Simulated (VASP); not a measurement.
# ScPd (Pm-3m) in VASP: a series of runs

Aim: see how the results for ScPd move with the level of theory and the settings. Levels: PBEsol+D3(BJ), BLYP+D3(BJ). Tasks: single point.

Program: VASP 6.6.1. These are calculated values, not measurements. Logs are shortened: lines on timing, memory, paths and dates and some standing lists are left out, and cuts for length are marked.

### 1 The cell of the first run

It takes space group Pm-3m (No. 221, cubic). The conventional cell has a = 3.226 Å, b = 3.226 Å, c = 3.226 Å, α = 90.00°, β = 90.00°, γ = 90.00°. Within 3.7 Å of Sc (site symmetry m-3m) lie 8 Pd at 2.79 Å and 6 Sc at 3.23 Å. Pd (site symmetry m-3m) has 8 Sc at 2.79 Å and 6 Pd at 3.23 Å within 3.7 Å.

### 2 Single point, PBEsol+D3(BJ)

INCAR

```
PREC = Accurate ; ENCUT = 520
EDIFF = 1E-7 ; ISMEAR = -1
SIGMA = 0.1 ; LREAL = False
LASPH = True ; NELM = 60
ALGO = Normal ; ISIF = 2
LWAVE = False ; LCHARG = True
GGA = PS ; IVDW = 12
LELF = True ; LVHAR = True
NBANDS = 18
```

KPOINTS

```
Automatic mesh
0
Gamma
  7 7 7
```

POSCAR

```
ScPd
1.0
    3.2259039734      0.0000000000      0.0000000000
    0.0000000000      3.2259039734      0.0000000000
    0.0000000000      0.0000000000      3.2259039734
Sc Pd
1 1
Direct
    0.5000000000      0.5000000000      0.5000000000
    0.0000000000      0.0000000000      0.0000000000
```

Potentials or basis: VASP PAW PBE potentials, release 64 (Sc_sv, Pd).

Started as:

```console
> cat potpaw_PBE.64/Sc_sv/POTCAR potpaw_PBE.64/Pd/POTCAR > POTCAR
> mpirun -np 1 vasp_std > vasp.out
```

OUTCAR:

```text
PREC = Accurate
   ENCUT = 520
   EDIFF = 1E-7
   ISMEAR = -1
   LREAL = False
   LASPH = True
   NELM = 60
   ISIF = 2
   GGA = PS
   IVDW = 12
 IVDW          = 12

 ion  position               nearest neighbor table
   1  0.500  0.500  0.500-   2 2.79   2 2.79   2 2.79   2 2.79   2 2.79   2 2.79   2 2.79   2 2.79

   2  0.000  0.000  0.000-   1 2.79   1 2.79   1 2.79   1 2.79   1 2.79   1 2.79   1 2.79   1 2.79

  LATTYP: Found a simple cubic cell.
 ALAT       =     3.2259039734

  Lattice vectors:

 A1 = (   3.2259039734,   0.0000000000,   0.0000000000)
 A2 = (   0.0000000000,   3.2259039734,   0.0000000000)
 A3 = (   0.0000000000,   0.0000000000,   3.2259039734)

Analysis of symmetry for initial positions (statically):
=====================================================================
 Subroutine PRICEL returns:
 Original cell was already a primitive cell.

 Routine SETGRP: Setting up the symmetry group for a
 simple cubic supercell.

 Subroutine GETGRP returns: Found 48 space group operations
 (whereof 48 operations were pure point group operations)
 out of a pool of 48 trial point group operations.

The static configuration has the point symmetry O_h .

Analysis of symmetry for dynamics (positions and initial velocities):
=====================================================================
 Subroutine PRICEL returns:
 Original cell was already a primitive cell.

 Routine SETGRP: Setting up the symmetry group for a
 simple cubic supercell.

 Subroutine GETGRP returns: Found 48 space group operations
 (whereof 48 operations were pure point group operations)
 out of a pool of 48 trial point group operations.

The dynamic configuration has the point symmetry O_h .

 Subroutine INISYM returns: Found 48 space group operations
 (whereof 48 operations are pure point group operations),
 and found     1 'primitive' translations

----------------------------------------------------------------------------------------

                                     Primitive cell

  volume of cell :      33.5702

  direct lattice vectors                    reciprocal lattice vectors
     3.225903973  0.000000000  0.000000000     0.309990628  0.000000000  0.000000000
     0.000000000  3.225903973  0.000000000     0.000000000  0.309990628  0.000000000
     0.000000000  0.000000000  3.225903973     0.000000000  0.000000000  0.309990628

  length of vectors
     3.225903973  3.225903973  3.225903973     0.309990628  0.309990628  0.309990628

  position of ions in fractional coordinates (direct lattice)
     0.500000000  0.500000000  0.500000000
     0.000000000  0.000000000  0.000000000

  ion indices of the primitive-cell ions
   primitive index   ion index
                 1           1
                 2           2

----------------------------------------------------------------------------------------

 KPOINTS: Automatic mesh

Automatic generation of k-mesh.
 Grid dimensions read from file:
 generate k-points for:    7    7    7

 Generating k-lattice:

  Cartesian coordinates                     Fractional coordinates (reciprocal lattice)
     0.044284375  0.000000000  0.000000000     0.142857143  0.000000000  0.000000000
     0.000000000  0.044284375  0.000000000     0.000000000  0.142857143  0.000000000
     0.000000000  0.000000000  0.044284375     0.000000000  0.000000000  0.142857143

  Length of vectors
     0.044284375  0.044284375  0.044284375

  Shift w.r.t. Gamma in fractional coordinates (k-lattice)
     0.000000000  0.000000000  0.000000000

 Subroutine IBZKPT returns following result:
 ===========================================

 Found     20 irreducible k-points:

 Following reciprocal coordinates:
            Coordinates               Weight
  0.000000  0.000000  0.000000      1.000000
  0.142857  0.000000  0.000000      6.000000
  0.285714  0.000000  0.000000      6.000000
  0.428571  0.000000  0.000000      6.000000
  0.142857  0.142857  0.000000     12.000000
  0.285714  0.142857  0.000000     24.000000
[... 12 lines left out ...]
  0.428571  0.428571  0.285714     24.000000
  0.428571  0.428571  0.428571      8.000000
   k-points           NKPTS =     20   k-points in BZ     NKDIM =     20   number of bands    NBANDS=     18
   number of dos      NEDOS =    301   number of ions     NIONS =      2
   total plane-waves  NPLWV =  13824
   dimension x,y,z NGX =    24 NGY =   24 NGZ =   24
   dimension x,y,z NGXF=    48 NGYF=   48 NGZF=   48
   ions per type =               1   1
   NGX,Y,Z   is equivalent  to a cutoff of  12.37, 12.37, 12.37 a.u.
   NGXF,Y,Z  is equivalent  to a cutoff of  24.74, 24.74, 24.74 a.u.
 SYSTEM =  unknown system
   PREC   = accura    normal or accurate (medium, high low for compatibility)
   ISTART =      0    job   : 0-new  1-cont  2-samecut
   ICHARG =      2    charge: 1-file 2-atom 10-const
   ISPIN  =      1    spin polarized calculation?
   LNONCOLLINEAR =      F non collinear calculations
   LSORBIT =      F    spin-orbit coupling
   LASPH  =      T    aspherical Exc in radial PAW
   ENCUT  =  520.0 eV  38.22 Ry    6.18 a.u.   6.00  6.00  6.00*2*pi/ulx,y,z
   NELM   =     60;   NELMIN=  2; NELMDL= -5     # of ELM steps
   EDIFF  = 0.1E-06   stopping-criterion for ELM
   LREAL  =      F    real-space projection
   EDIFFG = 0.1E-05   stopping-criterion for IOM
   NSW    =      0    number of steps for IOM
   IBRION =     -1    ionic relax: 0-MD 1-quasi-New 2-CG
   NFREE  =      0    steps in history (QN), initial steepest desc. (CG)
   ISIF   =      2    stress and relaxation
   ISYM   =      2    0-nonsym 1-usesym 2-fastsym
   POTIM  = 0.5000    time-step for ionic-motion
   TEBEG  =    0.0;   TEEND  =   0.0 temperature during run
   PSTRESS=    0.0 pullay stress
   NELECT =      21.0000    total number of electrons
   NUPDOWN=      -1.0000    fix difference up-down
   EMIN   =  10.00;   EMAX   =-10.00  energy-range for DOS
   EFERMI =   0.00;   METHOD = LEGACY
   ISMEAR =    -1;   SIGMA  =   0.10  broadening in eV -4-tet -1-fermi 0-gaus
   EFERMI_NEDOS =   21; number of points for ismear=-14 and -15
   IALGO  =     38    algorithm
   IMIX   =      4    mixing-type and parameters
     AMIX     =   0.40;   BMIX     =  1.00
     AMIX_MAG =   1.60;   BMIX_MAG =  1.00
  volume/ion in A,a.u.               =      16.79       113.27
  Fermi-wavevector in a.u.,A,eV,Ry     =   1.400113  2.645830 26.671733  1.960317
  Thomas-Fermi vector in A             =   2.523106
   LORBIT       =      0    0 simple, 1 ext, 2 COOP (PROOUT), +10 PAW based schemes
   GGA     = PS    functional components
   LHFCALC =     F    Hartree Fock is set to
   AEXX    =    0.0000 exact exchange contribution
   IVDW    =    12    specifies the selected vdW correction
   LEPSILON=     F    determine dielectric tensor
   LRPA    =     F    only Hartree local field effects (RPA)
 non-spin polarized calculation
  energy-cutoff  :      520.00
  volume of cell :       33.57
 maximum number of plane-waves:       917
 NGX is ok and might be reduce to    24
   NGX = 11   NGY = 11   NGZ = 11

 number of electron      20.9999996 magnetization

 Free energy of the ion-electron system (eV)
  ---------------------------------------------------
  ext. energy  EPLUGINS =         0.00000000
  ---------------------------------------------------
  free energy    TOTEN  =       -14.32087299 eV

  energy without entropy =      -14.25940172  energy(sigma->0) =      -14.29013735

 E-fermi :   7.8132     XC(G=0): -12.1435

 val. band max:        7.7647520931   @ k =   0.4286   0.4286   0.2857
 cond. band min:       7.9158130550   @ k =   0.4286   0.0000   0.0000
 fundamental gap:      0.1510609619
 Fermi energy:         7.8132222236

 k-point     1 :       0.0000    0.0000    0.0000
  band No.  band energies     occupation
      1     -41.5830      2.00000
      2     -20.1975      2.00000
      3     -20.1975      2.00000
      4     -20.1975      2.00000
      5       0.8557      2.00000
      6       2.8665      2.00000
[... 10 lines left out ...]
     17      15.7927      0.00000
     18      15.7927      0.00000

 k-point     2 :       0.1429    0.0000    0.0000
  band No.  band energies     occupation
      1     -41.5780      2.00000
      2     -20.2498      2.00000
      3     -20.1946      2.00000
      4     -20.1946      2.00000
      5       1.2221      2.00000
      6       2.9899      2.00000
[... 10 lines left out ...]
     17      16.8038      0.00000
     18      16.8038      0.00000

 k-point     3 :       0.2857    0.0000    0.0000
  band No.  band energies     occupation
      1     -41.5667      2.00000
      2     -20.3656      2.00000
      3     -20.1881      2.00000
      4     -20.1881      2.00000
      5       2.1869      2.00000
      6       3.3018      2.00000
[... 10 lines left out ...]
     17      18.9939      0.00000
     18      18.9939      0.00000

 k-point     4 :       0.4286    0.0000    0.0000
  band No.  band energies     occupation
      1     -41.5576      2.00000
      2     -20.4567      2.00000
      3     -20.1828      2.00000
      4     -20.1828      2.00000
      5       3.1052      2.00000
      6       3.6013      2.00000
[... 10 lines left out ...]
     17      21.5912      0.00000
     18      21.5912      0.00000

 k-point     5 :       0.1429    0.1429    0.0000
  band No.  band energies     occupation
      1     -41.5731      2.00000
      2     -20.2508      2.00000
      3     -20.2405      2.00000
      4     -20.1913      2.00000
      5       1.5623      2.00000
      6       3.1318      2.00000
[... 10 lines left out ...]
     17      15.8184      0.00000
     18      17.5317      0.00000

 k-point     6 :       0.2857    0.1429    0.0000
  band No.  band energies     occupation
      1     -41.5622      2.00000
      2     -20.3590      2.00000
      3     -20.2360      2.00000
      4     -20.1837      2.00000
      5       2.4201      2.00000
      6       3.4075      2.00000
[... 10 lines left out ...]
     17      17.3067      0.00000
     18      19.3638      0.00000

 k-point     7 :       0.4286    0.1429    0.0000
  band No.  band energies     occupation
      1     -41.5534      2.00000
      2     -20.4478      2.00000
      3     -20.2288      2.00000
      4     -20.1777      2.00000
      5       3.1820      2.00000
      6       3.7073      2.00000
[... 10 lines left out ...]
     17      19.0953      0.00000
     18      21.1223      0.00000

 k-point     8 :       0.2857    0.2857    0.0000
  band No.  band energies     occupation
      1     -41.5520      2.00000
      2     -20.3512      2.00000
      3     -20.3355      2.00000
      4     -20.1740      2.00000
      5       2.8260      2.00000
      6       3.4401      2.00000
[... 10 lines left out ...]
     17      16.0109      0.00000
     18      20.4894      0.00000
[... 145 lines left out ...]
     17      16.8332      0.00000
     18      18.7935      0.00000

 k-point    16 :       0.4286    0.4286    0.1429
  band No.  band energies     occupation
      1     -41.5315      2.00000
      2     -20.4095      2.00000
      3     -20.4072      2.00000
      4     -20.2049      2.00000
      5       3.0497      2.00000
      6       3.3554      2.00000
[... 10 lines left out ...]
     17      15.9400      0.00000
     18      17.0553      0.00000

 k-point    17 :       0.2857    0.2857    0.2857
  band No.  band energies     occupation
      1     -41.5375      2.00000
      2     -20.3305      2.00000
      3     -20.3255      2.00000
      4     -20.3255      2.00000
      5       3.5888      2.00000
      6       4.0483      2.00000
[... 10 lines left out ...]
     17      15.6918      0.00000
     18      16.1505      0.00000

 k-point    18 :       0.4286    0.2857    0.2857
  band No.  band energies     occupation
      1     -41.5294      2.00000
      2     -20.4105      2.00000
      3     -20.3199      2.00000
      4     -20.3164      2.00000
      5       3.4560      2.00000
      6       3.9104      2.00000
[... 10 lines left out ...]
     17      16.4120      0.00000
     18      17.4048      0.00000

 k-point    19 :       0.4286    0.4286    0.2857
  band No.  band energies     occupation
      1     -41.5214      2.00000
      2     -20.4011      2.00000
      3     -20.4005      2.00000
      4     -20.3110      2.00000
      5       3.3934      2.00000
      6       3.8458      2.00000
[... 10 lines left out ...]
     17      15.3116      0.00000
     18      16.8959      0.00000

 k-point    20 :       0.4286    0.4286    0.4286
  band No.  band energies     occupation
      1     -41.5132      2.00000
      2     -20.3951      2.00000
      3     -20.3951      2.00000
      4     -20.3940      2.00000
      5       3.6168      2.00000
      6       3.7367      2.00000
[... 10 lines left out ...]
     17      15.8915      0.00000
     18      15.8915      0.00000

------------------------ aborting loop because EDIFF is reached ----------------------------------------

 Edisp (eV)   -1.13250

 E8    (eV) :    -0.7819

  FORCE on cell =-STRESS in cart. coord.  units (eV):
  Direction    XX          YY          ZZ          XY          YZ          ZX
  --------------------------------------------------------------------------------------
  -------------------------------------------------------------------------------------
  Total       0.04541     0.04541     0.04541     0.00000     0.00000    -0.00000
  in kB       2.16722     2.16722     2.16722     0.00000     0.00000    -0.00000
  external pressure =        2.17 kB  Pullay stress =        0.00 kB

 VOLUME and BASIS-vectors are now :
 -----------------------------------------------------------------------------
  energy-cutoff  :      520.00
  volume of cell :       33.57
      direct lattice vectors                 reciprocal lattice vectors
     3.225903973  0.000000000  0.000000000     0.309990628  0.000000000  0.000000000
     0.000000000  3.225903973  0.000000000     0.000000000  0.309990628  0.000000000
     0.000000000  0.000000000  3.225903973     0.000000000  0.000000000  0.309990628

 POSITION                                       TOTAL-FORCE (eV/Angst)
 -----------------------------------------------------------------------------------
      1.61295      1.61295      1.61295         0.000000      0.000000      0.000000
      0.00000      0.00000      0.00000         0.000000      0.000000      0.000000
 -----------------------------------------------------------------------------------
    total drift:                                0.000000      0.000000     -0.000000

  FREE ENERGIE OF THE ION-ELECTRON SYSTEM (eV)
  ---------------------------------------------------
  free  energy   TOTEN  =       -15.4533737354 eV

  energy  without entropy=      -15.3919024662  energy(sigma->0) =      -15.42263810
```

Wall time 8.5 s (1 thread of Intel Xeon Platinum 8259CL at 2.50GHz (Skylake/Cascade Lake), shared host); peak memory 0.15 GiB.

Results:

```
Free energy                : -15.4534 eV
Pressure                   : 0.2 GPa
Dispersion energy per atom : -0.566 eV
```

Caveat: the PAW data sets were made with another functional, which shifts forces and pressure a little; pairwise dispersion overbinds metals, which lowers pressure and volume.

### 3 Single point, BLYP+D3(BJ)

This run uses another cell than the first one, of 17.11 Å³/atom, 1.019 times its volume.

INCAR

```
SYSTEM = ScPd
PREC = Accurate
ENCUT = 520
EDIFF = 1E-6
ISMEAR = -1
SIGMA = 0.1
LREAL = .False.
LASPH = .True.
NELM = 80
ALGO = Normal
ISIF = 2
LWAVE = .False.
LCHARG = .False.
GGA = B5
ALDAX = 1.0
AGGAX = 1.0
AGGAC = 1.0
ALDAC = 0.0
IVDW = 12
VDW_S6 = 1.0
VDW_S8 = 2.6996
VDW_A1 = 0.4298
VDW_A2 = 4.2359
NBANDS = 18
```

KPOINTS

```
regular mesh
0
Gamma
  7 7 7
  0 0 0
```

POSCAR

```
ScPd
1.0
    3.2464294440      0.0000000000      0.0000000000
    0.0000000000      3.2464294440      0.0000000000
    0.0000000000      0.0000000000      3.2464294440
Sc Pd
1 1
Direct
    0.5000000000      0.5000000000      0.5000000000
    0.0000000000      0.0000000000      0.0000000000
```

Potentials or basis: VASP PAW PBE potentials, release 64 (Sc_sv, Pd).

Started as:

```console
> cat potpaw_PBE.64/Sc_sv/POTCAR potpaw_PBE.64/Pd/POTCAR > POTCAR
> mpirun -np 1 vasp_std > vasp.out
```

It took 16 s on 1 thread of Intel Xeon Platinum 8259CL at 2.50GHz (Skylake/Cascade Lake), shared host; peak memory 0.15 GiB.

Results (log left out):

* Free energy: -14.1396 eV
* Pressure: 0.5 GPa
* Dispersion energy per atom: -1.326 eV

Levels at points of the mesh, in eV from the Fermi level:
| k point | band 6 | band 7 | band 8 | band 9 | band 10 | band 11 | band 12 | band 13 | band 14 | band 15 |
| --- | --- | --- | --- | --- | --- | --- | --- | --- | --- | --- |
| (0.00, 0.00, 0.00) | -4.83 | -4.83 | -2.95 | -2.95 | -2.95 | 1.23 | 1.23 | 3.27 | 3.27 | 3.27 |

Caveat: the PAW data sets were made with another functional, which shifts forces and pressure a little; pairwise dispersion overbinds metals, which lowers pressure and volume.
